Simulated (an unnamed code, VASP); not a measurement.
# CoTe2 (Mattagamite) in two plane-wave programs

Wanted: the spread between two codes on one cell, functional and k mesh. The cell is taken from a series of runs on this material, whose earlier steps may have relaxed, scaled, displaced or heated it; both programs get it as it stands.

Method: plane waves, with VASP 6.6.1 beside it; PBEsol with D3(BJ), in the unnamed code.

### Step 1. The starting structure

The structure is orthorhombic, space group Pnnm (No. 58). The conventional cell has a = 5.191 Å, b = 6.121 Å, c = 3.816 Å, α = 90.00°, β = 90.00°, γ = 90.00°. Co has 6 Te at 2.50 to 2.52 Å nearest. Nearest to Te lie 3 Co at 2.50 to 2.52 Å and 1 Te at 2.93 Å. Farther neighbours and most contacts between anions are not listed.

As a file:

```xyz
6
Lattice="5.1909 0.0000 0.0000 0.0000 6.1211 0.0000 0.0000 0.0000 3.8160" Properties=species:S:1:pos:R:3 pbc="T T T"
Co    0.0000    0.0000    0.0000
Co    2.5955    3.0605    1.9080
Te    1.1888    2.2026    0.0000
Te    1.4067    5.2632    1.9080
Te    4.0022    3.9185    0.0000
Te    3.7842    0.8579    1.9080
```

### Step 2. VASP: relaxation of cell and atoms, PBEsol with D3(BJ)

The relaxed volume is the usual yardstick between codes: in a stiff, nearly cubic crystal its relative difference is about their pressure difference at one cell divided by the bulk modulus.

Lines of VASP's logs that name or quote its potential files are left out.

The input, INCAR:

```
SYSTEM = CoTe2
PREC = Accurate
ENCUT = 600
EDIFF = 1E-07
NELM = 120
ISMEAR = 1
SIGMA = 0.15
LREAL = .FALSE.
ALGO = Normal
GGA = PS
IVDW = 12
NBANDS = 27
LASPH = .TRUE.
LORBIT = 11
LWAVE = .FALSE.
LCHARG = .FALSE.
ISIF = 3
IBRION = 2
NSW = 80
EDIFFG = -0.005
GGA_COMPAT = .FALSE.
NELMIN = 4
KPAR = 2
```

The input, POSCAR:

```
CoTe2
1.0
    5.1909060000      0.0000000000      0.0000000000
    0.0000000000      6.1210990000      0.0000000000
    0.0000000000      0.0000000000      3.8160200000
Co Te
2 4
Direct
    0.0000000000      0.0000000000      0.0000000000
    0.5000000000      0.4999999183      0.5000000000
    0.2290066512      0.3598450213      0.0000000000
    0.2709933488      0.8598449396      0.5000000000
    0.7709933488      0.6401549787      0.0000000000
    0.7290066512      0.1401548970      0.5000000000
```

The input, KPOINTS:

```
Automatic mesh
0
Gamma
6 6 8
0 0 0
```

Potentials, in the order of the species: Co and Te (PBE family, release 64).

On the command line:

```bash
> mpirun -np 2 vasp_std
```

Numbers of over 12 decimals in the logs are rounded to 6 here.

What it wrote:

```text
[banner, memory and clock lines left out]
running    2 mpi-ranks, on    1 nodes
 distrk:  each k-point on    1 cores,    2 groups
 distr:  one band on    1 cores,    1 groups

 POSCAR found type information on POSCAR CoTe
 POSCAR found :  2 types and       6 ions
|                                                                             |
|               ----> ADVICE to this user running VASP <----                  |
|                                                                             |
|     You enforced a specific xc type in the INCAR file but a different       |
|     [... a line on the potential file left out ...]
|     I HOPE YOU KNOW WHAT YOU ARE DOING!                                     |
|                                                                             |

 LDA part: xc-table for (Slater+PW92), standard interpolation
 POSCAR, INCAR and KPOINTS ok, starting setup
 FFT: planning ... GRIDC
 FFT: planning ... GRID_SOFT
 FFT: planning ... GRID
 WAVECAR not read
 entering main loop
       N       E                     dE             d eps       ncg     rms          rms(c)
DAV:   1     0.302040331872E+03    0.30204E+03   -0.18474E+04  4320   0.163E+03
DAV:   2    -0.233608469726E+01   -0.30438E+03   -0.29592E+03  4356   0.339E+02
DAV:   3    -0.312263758349E+02   -0.28890E+02   -0.27814E+02  5514   0.114E+02
DAV:   4    -0.325090525613E+02   -0.12827E+01   -0.12648E+01  5214   0.229E+01
DAV:   5    -0.325503940377E+02   -0.41341E-01   -0.41295E-01  5651   0.448E+00    0.202E+01
DAV:   6    -0.374879280382E+02   -0.49375E+01   -0.37799E+01  5056   0.931E+01    0.233E+01
DAV:   7    -0.309662873211E+02    0.65216E+01   -0.21016E+01  5100   0.903E+01    0.818E+00
DAV:   8    -0.310849708082E+02   -0.11868E+00   -0.30242E+00  4566   0.816E+00    0.470E+00
DAV:   9    -0.309674561184E+02    0.11751E+00   -0.45255E-01  5181   0.997E+00    0.233E+00
DAV:  10    -0.309699418004E+02   -0.24857E-02   -0.20723E-02  4744   0.120E+00    0.185E+00
DAV:  11    -0.309662431796E+02    0.36986E-02   -0.51279E-03  6335   0.616E-01    0.982E-01
DAV:  12    -0.309656116586E+02    0.63152E-03   -0.26627E-03  6461   0.443E-01    0.181E-01
DAV:  13    -0.309656158623E+02   -0.42037E-05   -0.16687E-04  5345   0.124E-01    0.157E-01
DAV:  14    -0.309655799298E+02    0.35932E-04   -0.48260E-05  6565   0.848E-02    0.921E-02
DAV:  15    -0.309655731773E+02    0.67525E-05   -0.39001E-05  5091   0.386E-02    0.214E-02
DAV:  16    -0.309655727373E+02    0.43995E-06   -0.32956E-06  5945   0.176E-02    0.786E-03
DAV:  17    -0.309655726523E+02    0.84988E-07   -0.17226E-07  2572   0.362E-03
   1 F= -.33934403E+02 E0= -.33931645E+02  d E =-.339344E+02
[...]
2 F= -.33934371E+02 E0= -.33931628E+02  d E =0.328262E-04
[...]
3 F= -.33934418E+02 E0= -.33931665E+02  d E =-.144090E-04
[...]
4 F= -.33934417E+02 E0= -.33931664E+02  d E =-.139808E-04
 curvature:  -0.14 expect dE=-0.262E-05 dE for cont linesearch -0.968E-08
 trial: gam= 0.17334 g(F)=  0.264E-05 g(S)=  0.156E-04 ort =-0.286E-05 (trialstep = 0.857E+00)
 search vector abs. value=  0.209E-04
 bond charge predicted
       N       E                     dE             d eps       ncg     rms          rms(c)
DAV:   1    -0.309643896840E+02   -0.15931E-03   -0.72931E-04  4347   0.168E-01    0.310E-02
DAV:   2    -0.309644001790E+02   -0.10495E-04   -0.12862E-04  5533   0.171E-01    0.405E-02
DAV:   3    -0.309643824960E+02    0.17683E-04   -0.82925E-05  5076   0.146E-01    0.132E-02
DAV:   4    -0.309643796710E+02    0.28250E-05   -0.63247E-06  6022   0.290E-02    0.479E-03
DAV:   5    -0.309643794049E+02    0.26606E-06   -0.10071E-06  5909   0.926E-03    0.163E-03
DAV:   6    -0.309643793901E+02    0.14858E-07   -0.10102E-07  2223   0.419E-03
   5 F= -.33934425E+02 E0= -.33931676E+02  d E =-.809441E-05
 trial-energy change:   -0.000008  1 .order   -0.000009   -0.000015   -0.000002
 step:   1.1143(harm=  1.0111)  dis= 0.00020  next Energy=   -33.934426 (dE=-0.842E-05)
 reached required accuracy - stopping structural energy minimisation
```

Parts of OUTCAR (step 2):

```text
ion  position               nearest neighbor table
   1  0.000  0.000  0.000-   3 2.50   5 2.50   6 2.52   6 2.52   4 2.52   4 2.52
   2  0.500  0.500  0.500-   6 2.50   4 2.50   3 2.52   3 2.52   5 2.52   5 2.52
   3  0.229  0.360  0.000-   1 2.50   2 2.52   2 2.52   5 2.93   5 3.30   6 3.49   6 3.49   6 3.49
                             6 3.49   4 3.61   4 3.61   4 3.61   4 3.61
   4  0.271  0.860  0.500-   2 2.50   1 2.52   1 2.52   6 2.93   6 3.30   5 3.49   5 3.49   5 3.49
                             5 3.49   3 3.61   3 3.61   3 3.61   3 3.61
   5  0.771  0.640  0.000-   1 2.50   2 2.52   2 2.52   3 2.93   3 3.30   4 3.49   4 3.49   4 3.49
                             4 3.49   6 3.61   6 3.61   6 3.61   6 3.61
   6  0.729  0.140  0.500-   2 2.50   1 2.52   1 2.52   4 2.93   4 3.30   3 3.49   3 3.49   3 3.49
                             3 3.49   5 3.61   5 3.61   5 3.61   5 3.61

  LATTYP: Found a simple orthorhombic cell.
 ALAT       =     3.8160200000
 B/A-ratio  =     1.3602931850
 C/A-ratio  =     1.6040531758

 Subroutine GETGRP returns: Found  8 space group operations
 (whereof  4 operations were pure point group operations)

The static configuration has the point symmetry C_2h.
 The point group associated with its full space group is D_2h.

 Found     80 irreducible k-points:

   k-points           NKPTS =     80   k-points in BZ     NKDIM =     80   number of bands    NBANDS=     27

   dimension x,y,z NGX =    42 NGY =   50 NGZ =   30
   dimension x,y,z NGXF=    84 NGYF=  100 NGZF=   60

   ENCUT  =  600.0 eV  44.10 Ry    6.64 a.u.  10.37 12.23  7.62*2*pi/ulx,y,z

   NELECT =      42.0000    total number of electrons

 k-points in reciprocal lattice and weights: Automatic mesh
   0.00000000  0.00000000  0.00000000       0.003
   0.16666667  0.00000000  0.00000000       0.007
   0.33333333  0.00000000  0.00000000       0.007
   0.50000000  0.00000000  0.00000000       0.003
   0.00000000  0.16666667  0.00000000       0.007
   0.16666667  0.16666667  0.00000000       0.014
   0.33333333  0.16666667  0.00000000       0.014
   0.50000000  0.16666667  0.00000000       0.007
   0.00000000  0.33333333  0.00000000       0.007
[...]
0.33333333  0.50000000  0.50000000       0.007
   0.50000000  0.50000000  0.50000000       0.003

 Edisp (eV)   -2.97019

 average (electrostatic) potential at core
       1 -78.2733       2 -78.2733       3 -85.0776       4 -85.0776       5 -85.0776
       6 -85.0776

 E-fermi :  10.1008

 k-point     1 :       0.0000    0.0000    0.0000
  band No.  band energies     occupation
    ...
     17       8.2920      2.00000
     18       8.5228      2.00000
     19       8.7539      2.00000
     20       9.6661      2.00033
     21       9.7390      2.00340
     22      11.1749     -0.00000
     23      11.9063     -0.00000
     24      12.1701     -0.00000
     25      12.3822     -0.00000
     26      12.8358     -0.00000
    ...

 k-point     2 :       0.1667    0.0000    0.0000
  band No.  band energies     occupation
    ...
     17       8.3150      2.00000
     18       8.5886      2.00000
     19       8.7035      2.00000
     20       9.7665      2.00715
     21       9.9099      2.07027
     22      11.2670     -0.00000
     23      11.7874     -0.00000
     24      11.8497     -0.00000
     25      12.1253     -0.00000
     26      12.2196     -0.00000
    ...

 k-point     3 :       0.3333    0.0000    0.0000
  band No.  band energies     occupation
    ...
     16       8.3846      2.00000
     17       8.5494      2.00000
     18       8.6410      2.00000
     19       8.8763      2.00000
     20       9.6833      2.00060
     21      10.4197     -0.01042
     22      11.0523     -0.00000
     23      11.2037     -0.00000
     24      11.4717     -0.00000
     25      11.6656     -0.00000
    ...

 Edisp (eV)   -2.97005

  Total       0.01145    -0.00231     0.00211     0.00000     0.00000     0.00000
  in kB       0.15132    -0.03060     0.02790     0.00000     0.00000     0.00000
  external pressure =        0.05 kB  Pullay stress =        0.00 kB

  energy-cutoff  :      600.00
  volume of cell :      121.20
      direct lattice vectors                 reciprocal lattice vectors
     5.191638678  0.000000000  0.000000000     0.192617411 -0.000000000  0.000000000
     0.000000000  6.120551319  0.000000000    -0.000000000  0.163383974  0.000000000
     0.000000000  0.000000000  3.814292501     0.000000000  0.000000000  0.262171818

 POSITION                                       TOTAL-FORCE (eV/Angst)
 -----------------------------------------------------------------------------------
      0.00000      6.12055      0.00000        -0.000000      0.000000      0.000000
      2.59582      3.06028      1.90715         0.000000      0.000000      0.000000
      1.18914      2.20232      0.00000        -0.000006     -0.000841      0.000000
      1.40668      5.26259      1.90715         0.000006     -0.000841      0.000000
      4.00250      3.91823      0.00000         0.000006      0.000841      0.000000
      3.78496      0.85796      1.90715        -0.000006      0.000841      0.000000
 -----------------------------------------------------------------------------------
    total drift:                                0.000113      0.000273     -0.000001

  FREE ENERGIE OF THE ION-ELECTRON SYSTEM (eV)
  ---------------------------------------------------
  free  energy   TOTEN  =       -33.9344254857 eV

  energy  without entropy=      -33.9261762123  energy(sigma->0) =      -33.93167573

 reached required accuracy - stopping structural energy minimisation

 total charge
# of ion       s       p       d       tot
------------------------------------------
    1        0.414   0.523   7.523   8.460
    2        0.414   0.523   7.523   8.460
    3        1.393   1.902   0.093   3.388
    4        1.393   1.902   0.093   3.388
    5        1.393   1.902   0.093   3.388
    6        1.393   1.902   0.093   3.388
--------------------------------------------------
tot          6.401   8.653  15.417  30.471

[... 3 further parts left out ...]
```

CONTCAR:

```
CoTe2
   1.00000000000000
     5.1916386784353872    0.0000000000000000    0.0000000000000000
     0.0000000000000000    6.1205513189556813    0.0000000000000000
     0.0000000000000000    0.0000000000000000    3.8142925008734894
  Co              Te
     2     4
Direct
     0.0000000000000000    1.0000000000000000    0.0000000000000000
     0.5000000000000000    0.4999999182999986    0.5000000000000000
     0.2290489866556406    0.3598235033922037    0.0000000000000000
     0.2709510133443594    0.8598234216922022    0.5000000000000000
     0.7709510133443594    0.6401764966077964    0.0000000000000000
     0.7290489866556406    0.1401764149078020    0.5000000000000000
```

This run has no spin polarisation, so a moment on Co, if there is one, isn't seen. The run keeps the 8 symmetry operations of its start, so it cannot find a distortion of lower symmetry.

(Part 1 of 2 ends here.)

[Lines on the potential files, build, host, timing and source positions are cut from VASP's logs without a mark.]

[Logs are printed without paths, hosts, clocks, repeated set-up lines and the standing remarks that a program may print on its own settings, such as how far it seeks lower states.]

[Hosts, paths, dates, database ids (printed as entryN), source tags and the programs' standing remarks are cut or masked in the printed files.]

[VASP runs that did not converge can be left out without a line of their own.]
